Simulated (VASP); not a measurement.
**NiS2 (Vaesite): what each functional gives for the gap**

How does the band gap of NiS2 (Vaesite) depend on the functional? The starting structure is a measured crystal structure from the Crystallography Open Database. The atoms were first relaxed with LDA+U (Ni d 6.2 eV) in that cell, in a run that isn't shown, and the relaxed structure is the one below. Meshes and data sets differ where the inputs say so.

Calculated with VASP 6.6.1; Kohn-Sham DFT with plane waves and PAW; LDA, PBE, r2SCAN, TB-mBJ, LDA+U (Ni d 6.2 eV) and r2SCAN+U (Ni d 3.1 eV).

### Step 1. The structure

The structure is orthorhombic, space group Pbca (No. 61). The conventional cell has a = 5.687 Å, b = 5.687 Å, c = 5.687 Å, α = 90.00°, β = 90.00°, γ = 90.00°. Nearest to Ni lie 6 S at 2.39 to 2.41 Å. Nearest to S lie 1 S at 2.08 Å and 3 Ni at 2.39 to 2.41 Å. Farther neighbours and most contacts between anions are not listed.

Structure file:

```cif
data_structure
_symmetry_space_group_name_H-M 'P 1'
_symmetry_Int_Tables_number 1
_cell_length_a 5.6873
_cell_length_b 5.6873
_cell_length_c 5.6873
_cell_angle_alpha 90.000
_cell_angle_beta 90.000
_cell_angle_gamma 90.000
_cell_volume 183.96
loop_
_atom_site_label
_atom_site_type_symbol
_atom_site_fract_x
_atom_site_fract_y
_atom_site_fract_z
_atom_site_occupancy
Ni1 Ni 0.00000 0.50000 0.50000 1
Ni2 Ni 0.50000 0.50000 0.00000 1
Ni3 Ni 0.50000 0.00000 0.50000 1
Ni4 Ni 0.00000 0.00000 0.00000 1
S5 S 0.39553 0.10531 0.89333 1
S6 S 0.10447 0.89469 0.39333 1
S7 S 0.89553 0.39469 0.10667 1
S8 S 0.60447 0.60531 0.60667 1
S9 S 0.60447 0.89469 0.10667 1
S10 S 0.89553 0.10531 0.60667 1
S11 S 0.10447 0.60531 0.89333 1
S12 S 0.39553 0.39469 0.39333 1
```

### Step 2. Bands with LDA

LDA, the lowest rung, knows the local density alone.

INCAR reads:

```
SYSTEM = NiS2
PREC = Accurate
ENCUT = 350
EDIFF = 1E-06
NELM = 100
ISMEAR = 0
SIGMA = 0.03
LREAL = .FALSE.
ALGO = Normal
GGA = CA
NBANDS = 78
ISPIN = 2
MAGMOM = 1 -1 1 -1 0 0 0 0 0 0 0 0
LASPH = .TRUE.
LMAXMIX = 4
LORBIT = 11
LWAVE = .FALSE.
LCHARG = .FALSE.
KPAR = 8
NCORE = 2
```

POSCAR reads:

```
NiS2
1.0
    5.6873000000      0.0000000000      0.0000000000
    0.0000000000      5.6873000000      0.0000000000
    0.0000000000      0.0000000000      5.6873000000
Ni S
4 8
Direct
    0.0000000000      0.5000000000      0.5000000000
    0.5000000000      0.5000000000      0.0000000000
    0.5000000000      0.0000000000      0.5000000000
    0.0000000000      0.0000000000      0.0000000000
    0.3955277579      0.1053051129      0.8933268784
    0.1044722421      0.8946948871      0.3933268784
    0.8955277579      0.3946948871      0.1066731216
    0.6044722421      0.6053051129      0.6066731216
    0.6044722421      0.8946948871      0.1066731216
    0.8955277579      0.1053051129      0.6066731216
    0.1044722421      0.6053051129      0.8933268784
    0.3955277579      0.3946948871      0.3933268784
```

KPOINTS reads:

```
Automatic mesh
0
Gamma
4 4 4
0 0 0
```

KPOINTS_OPT reads:

```
Line mode
8
Line-mode
Reciprocal
  0.00000000   0.00000000   0.00000000 GAMMA
  0.00000000   0.50000000   0.00000000 X

  0.00000000   0.50000000   0.00000000 X
  0.50000000   0.50000000   0.00000000 M

  0.50000000   0.50000000   0.00000000 M
  0.00000000   0.00000000   0.00000000 GAMMA

  0.00000000   0.00000000   0.00000000 GAMMA
  0.50000000   0.50000000   0.50000000 R

  0.50000000   0.50000000   0.50000000 R
  0.00000000   0.50000000   0.00000000 X

  0.50000000   0.50000000   0.00000000 M
  0.50000000   0.50000000   0.50000000 R
```

Potentials, in the order of the species: Ni and S (LDA family, release 64).

Started as:

```sh
$ mpirun -np 16 vasp_std
```

Output:

```text
[banner, memory and clock lines left out]
running   16 mpi-ranks, on    1 nodes
 distrk:  each k-point on    2 cores,    8 groups
 distr:  one band on    2 cores,    1 groups

 POSCAR found type information on POSCAR NiS
 POSCAR found :  2 types and      12 ions
 LDA part: xc-table for (Slater(with rela. corr.)+CA(PZ))
 , standard interpolation
 POSCAR, INCAR and KPOINTS ok, starting setup
 FFT: planning ... GRIDC
 FFT: planning ... GRID_SOFT
 FFT: planning ... GRID
 WAVECAR not read
 entering main loop
       N       E                     dE             d eps       ncg     rms          rms(c)
DAV:   1     0.621182926480E+03    0.62118E+03   -0.26717E+04  8424   0.878E+02
DAV:   2     0.122546417513E+02   -0.60893E+03   -0.55738E+03  8780   0.255E+02
DAV:   3    -0.685954536603E+02   -0.80850E+02   -0.75863E+02  9672   0.987E+01
DAV:   4    -0.723867185778E+02   -0.37913E+01   -0.37398E+01 10184   0.227E+01
DAV:   5    -0.725054275029E+02   -0.11871E+00   -0.11854E+00 10856   0.406E+00    0.363E+01
DAV:   6    -0.840959798554E+02   -0.11591E+02   -0.56106E+01 11408   0.869E+01    0.457E+01
DAV:   7    -0.679113256067E+02    0.16185E+02   -0.26157E+01 10694   0.787E+01    0.138E+01
DAV:   8    -0.682719789029E+02   -0.36065E+00   -0.44194E+00 12016   0.181E+01    0.789E+00
DAV:   9    -0.678555878523E+02    0.41639E+00   -0.12088E+00 11956   0.105E+01    0.130E+00
DAV:  10    -0.678622032771E+02   -0.66154E-02   -0.68885E-02 10248   0.970E-01    0.711E-01
DAV:  11    -0.678606000208E+02    0.16033E-02   -0.56084E-03 11280   0.570E-01    0.362E-01
DAV:  12    -0.678606476645E+02   -0.47644E-04   -0.27681E-03 12824   0.247E-01    0.189E-01
DAV:  13    -0.678607119448E+02   -0.64280E-04   -0.38623E-04 12558   0.109E-01    0.124E-01
DAV:  14    -0.678608051014E+02   -0.93157E-04   -0.81799E-04 12208   0.173E-01    0.984E-02
DAV:  15    -0.678609503318E+02   -0.14523E-03   -0.14976E-03 12930   0.214E-01    0.708E-02
DAV:  16    -0.678610870662E+02   -0.13673E-03   -0.22266E-03 12904   0.256E-01    0.599E-02
DAV:  17    -0.678611537447E+02   -0.66678E-04   -0.35459E-03 11928   0.311E-01    0.389E-02
DAV:  18    -0.678611871650E+02   -0.33420E-04   -0.15607E-04 10132   0.512E-02    0.149E-02
DAV:  19    -0.678611918365E+02   -0.46715E-05   -0.17606E-04  9896   0.711E-02    0.909E-03
DAV:  20    -0.678611934955E+02   -0.16590E-05   -0.11983E-05  8816   0.147E-02    0.420E-03
DAV:  21    -0.678611935749E+02   -0.79423E-07   -0.29605E-05  5480   0.280E-02    0.429E-03
DAV:  22    -0.678611938755E+02   -0.30059E-06   -0.28520E-06  5016   0.115E-02
   1 F= -.67861194E+02 E0= -.67856394E+02  d E =-.960014E-02  mag=    -0.0000
 Start KPOINTS_OPT (optional k-point list driver)
k-point batch [1-27\48]
       N       E                     dE             ncg
DAV:   1     0.235227452036E+05   -0.15365E+04     8424
DAV:   2     0.736007349052E+04   -0.16163E+05     8664
DAV:   3     0.520679052030E+04   -0.21533E+04     9900
DAV:   4     0.511048651754E+04   -0.96304E+02    10112
DAV:   5     0.510788075031E+04   -0.26058E+01    11056
DAV:   6     0.510778683226E+04   -0.93918E-01    10298
DAV:   7     0.510778021546E+04   -0.66168E-02    12840
DAV:   8     0.510778016639E+04   -0.49066E-04     9454
DAV:   9     0.510778016426E+04   -0.21278E-05     7192
DAV:  10     0.510778016409E+04   -0.17586E-06     6228
k-point batch [28-48\48]
       N       E                     dE             ncg
DAV:   1     0.204161937771E+05   -0.17359E+05     6552
DAV:   2     0.787759346187E+04   -0.12539E+05     6806
DAV:   3     0.616709737707E+04   -0.17105E+04     7434
DAV:   4     0.608742264809E+04   -0.79675E+02     7904
DAV:   5     0.608529467489E+04   -0.21280E+01     8228
DAV:   6     0.608521599489E+04   -0.78680E-01     8008
DAV:   7     0.608521046094E+04   -0.55339E-02     9624
DAV:   8     0.608521042547E+04   -0.35473E-04     7536
DAV:   9     0.608521042363E+04   -0.18398E-05     5264
DAV:  10     0.608521042351E+04   -0.11519E-06     4736
```

It took 1.8 min on 16 MPI ranks of AMD EPYC 7R43, shared host; peak memory 6.5 GiB.

The logs omit lines about the potential files and the build; timing stands in the text.

OUTCAR, selected parts (step 2):

```text
ion  position               nearest neighbor table
   1  0.000  0.500  0.500-   7 2.39  11 2.39  10 2.40   6 2.40   8 2.41  12 2.41
   2  0.500  0.500  0.000-   8 2.39  12 2.39   9 2.40   5 2.40  11 2.41   7 2.41
   3  0.500  0.000  0.500-   5 2.39   9 2.39   8 2.40  12 2.40  10 2.41   6 2.41
   4  0.000  0.000  0.000-   6 2.39  10 2.39   7 2.40  11 2.40   5 2.41   9 2.41
   5  0.396  0.105  0.893-   9 2.08   3 2.39   2 2.40   4 2.41
   6  0.104  0.895  0.393-  10 2.08   4 2.39   1 2.40   3 2.41
   7  0.896  0.395  0.107-  11 2.08   1 2.39   4 2.40   2 2.41
   8  0.604  0.605  0.607-  12 2.08   2 2.39   3 2.40   1 2.41
   9  0.604  0.895  0.107-   5 2.08   3 2.39   2 2.40   4 2.41
  10  0.896  0.105  0.607-   6 2.08   4 2.39   1 2.40   3 2.41
  11  0.104  0.605  0.893-   7 2.08   1 2.39   4 2.40   2 2.41
  12  0.396  0.395  0.393-   8 2.08   2 2.39   3 2.40   1 2.41

  LATTYP: Found a simple cubic cell.
 ALAT       =     5.6873000000

 Subroutine GETGRP returns: Found  8 space group operations
 (whereof  2 operations were pure point group operations)

The static configuration has the point symmetry S_2 .
 The point group associated with its full space group is D_2h.

 Found     27 irreducible k-points:

   k-points           NKPTS =     27   k-points in BZ     NKDIM =     27   number of bands    NBANDS=     78

   dimension x,y,z NGX =    36 NGY =   36 NGZ =   36
   dimension x,y,z NGXF=    72 NGYF=   72 NGZF=   72

   ENCUT  =  350.0 eV  25.72 Ry    5.07 a.u.   8.68  8.68  8.68*2*pi/ulx,y,z

   NELECT =      88.0000    total number of electrons

 k-points in reciprocal lattice and weights: Automatic mesh
   0.00000000  0.00000000  0.00000000       0.016
   0.25000000  0.00000000  0.00000000       0.031
   0.00000000  0.25000000  0.00000000       0.031
   0.00000000  0.00000000  0.25000000       0.031
   0.50000000  0.00000000  0.00000000       0.016
   0.00000000  0.50000000  0.00000000       0.016
   0.00000000  0.00000000  0.50000000       0.016
   0.25000000  0.25000000  0.00000000       0.062
   0.00000000  0.25000000  0.25000000       0.062
[...]
0.50000000  0.25000000  0.50000000       0.031
   0.50000000  0.50000000  0.50000000       0.016

 average (electrostatic) potential at core
       1 -83.9134       2 -83.9134       3 -83.9134       4 -83.9134       5 -85.9096
       6 -85.9096       7 -85.9096       8 -85.9096       9 -85.9096      10 -85.9096
      11 -85.9096      12 -85.9096

 E-fermi :   7.4410

 spin component 1
 k-point     1 :       0.0000    0.0000    0.0000
  band No.  band energies     occupation
    ...
     39       5.6697      1.00000
     40       5.7501      1.00000
     41       6.7755      1.00000
     42       6.8074      1.00000
     43       6.8421      1.00000
     44       8.4445      0.00000
     45       8.4729      0.00000
     46       8.5088      0.00000
     47       8.5281      0.00000
     48       9.0433      0.00000
    ...

 k-point     2 :       0.2500    0.0000    0.0000
  band No.  band energies     occupation
    ...
     39       5.7191      1.00000
     40       5.7792      1.00000
     41       6.7357      1.00000
     42       6.8656      1.00000
     43       6.8746      1.00000
     44       8.0060      0.00000
     45       8.0663      0.00000
     46       8.2177      0.00000
     47       8.5076      0.00000
     48       8.9111      0.00000
    ...

 k-point     3 :       0.0000    0.2500    0.0000
  band No.  band energies     occupation
    ...
     39       5.6902      1.00000
     40       5.7825      1.00000
     41       6.7362      1.00000
     42       6.8640      1.00000
     43       6.8728      1.00000
     44       8.0321      0.00000
     45       8.0727      0.00000
     46       8.2047      0.00000
     47       8.4977      0.00000
     48       8.9061      0.00000
    ...

 k-point     4 :       0.0000    0.0000    0.2500
  band No.  band energies     occupation
    ...
     39       5.7238      1.00000
     40       5.7690      1.00000
     41       6.7448      1.00000
     42       6.8323      1.00000
     43       6.8953      1.00000
     44       8.0544      0.00000
     45       8.0717      0.00000
     46       8.2216      0.00000
     47       8.4542      0.00000
     48       8.8853      0.00000
    ...

 k-point     5 :       0.5000    0.0000    0.0000
  band No.  band energies     occupation
    ...
     40       5.8427      1.00000
     41       6.8932      1.00000
     42       6.8932      1.00000
     43       7.3157      1.00000
     44       7.3157      1.00000
     45       7.5861      0.00000
     46       7.5861      0.00000
     47       8.6167      0.00000
     48       8.6167      0.00000
     49       9.4452      0.00000
    ...

 k-point     6 :       0.0000    0.5000    0.0000
  band No.  band energies     occupation
    ...
     40       5.8303      1.00000
     41       6.9006      1.00000
     42       6.9006      1.00000
     43       7.3060      1.00000
     44       7.3060      1.00000
     45       7.5979      0.00000
     46       7.5979      0.00000
     47       8.6062      0.00000
     48       8.6062      0.00000
     49       9.4457      0.00000
    ...

  Total      -13.4606728    -13.5745300    -13.6674634     -0.0000000      0.0000000      0.0000000
  in kB     -117.2354449   -118.2270826   -119.0364838     -0.0000000      0.0000000      0.0000000
  external PRESSURE =    -118.1663371 kB  Pullay stress =       0.0000000 kB

  energy-cutoff  :      350.00
  volume of cell :      183.96
      direct lattice vectors                 reciprocal lattice vectors
     5.687300000  0.000000000  0.000000000     0.175830359  0.000000000  0.000000000
     0.000000000  5.687300000  0.000000000     0.000000000  0.175830359  0.000000000
     0.000000000  0.000000000  5.687300000     0.000000000  0.000000000  0.175830359

 POSITION                                       TOTAL-FORCE (eV/Angst)
 -----------------------------------------------------------------------------------
      0.00000      2.84365      2.84365         0.000000      0.000000      0.000000
      2.84365      2.84365      0.00000         0.000000      0.000000      0.000000
      2.84365      0.00000      2.84365         0.000000      0.000000      0.000000
      0.00000      0.00000      0.00000         0.000000      0.000000      0.000000
      2.24949      0.59890      5.08062        -0.102026      0.072697     -0.020513
      0.59416      5.08840      2.23697         0.102026     -0.072697     -0.020513
      5.09314      2.24475      0.60668        -0.102026     -0.072697      0.020513
      3.43781      3.44255      3.45033         0.102026      0.072697      0.020513
      3.43781      5.08840      0.60668         0.102026     -0.072697      0.020513
      5.09314      0.59890      3.45033        -0.102026      0.072697      0.020513
      0.59416      3.44255      5.08062         0.102026      0.072697     -0.020513
      2.24949      2.24475      2.23697        -0.102026     -0.072697     -0.020513
 -----------------------------------------------------------------------------------
    total drift:                                0.000000      0.000000      0.000000

  FREE ENERGIE OF THE ION-ELECTRON SYSTEM (eV)
  ---------------------------------------------------
  free  energy   TOTEN  =       -67.8611938755 eV

  energy  without entropy=      -67.8515937363  energy(sigma->0) =      -67.85639381

 total charge
# of ion       s       p       d       tot
------------------------------------------
    1        0.386   0.444   8.374   9.204
    2        0.386   0.444   8.374   9.204
    3        0.386   0.444   8.374   9.204
    4        0.386   0.444   8.374   9.204
    5        1.364   2.241   0.000   3.605
    6        1.364   2.241   0.000   3.605
    7        1.364   2.241   0.000   3.605
    8        1.364   2.241   0.000   3.605
    9        1.364   2.241   0.000   3.605
   10        1.364   2.241   0.000   3.605
   11        1.364   2.241   0.000   3.605
   12        1.364   2.241   0.000   3.605
--------------------------------------------------
tot         12.454  19.703  33.496  65.653

 magnetization (x)
# of ion       s       p       d       tot
------------------------------------------
    1        0.001  -0.001   0.154   0.155
    2       -0.001   0.001  -0.154  -0.155
    3        0.001  -0.001   0.154   0.155
    4       -0.001   0.001  -0.154  -0.155
    5       -0.001  -0.006   0.000  -0.007
    6        0.001   0.006   0.000   0.007
    7       -0.001  -0.006   0.000  -0.007
    8        0.001   0.006   0.000   0.007
    9       -0.001  -0.006   0.000  -0.007
   10        0.001   0.006   0.000   0.007
   11       -0.001  -0.006   0.000  -0.007
   12        0.001   0.006   0.000   0.007
--------------------------------------------------
tot          0.000   0.000   0.000   0.000

[... 1 further part left out ...]
```

The run shows no gap at this level; if that holds and bands cross the Fermi level widely, this k-mesh is coarse for it. Within 0.02 Å the cell has space group Pa-3; at a tight tolerance the distortion that goes with the magnetic order makes it Pbca. At this level the cell is under a tension of 11.8 GPa, so at these settings it is away from equilibrium.

LDA gives no gap.

(Continued in part 2 of 3.)

[Lines on the potential files, build, host, timing and source positions are cut from VASP's logs without a mark.]

[Logs are printed without paths, hosts, clocks, repeated set-up lines and the standing remarks that a program may print on its own settings, such as how far it seeks lower states.]

[Hosts, paths, dates, database ids (printed as entryN), source tags and the programs' standing remarks are cut or masked in the printed files.]
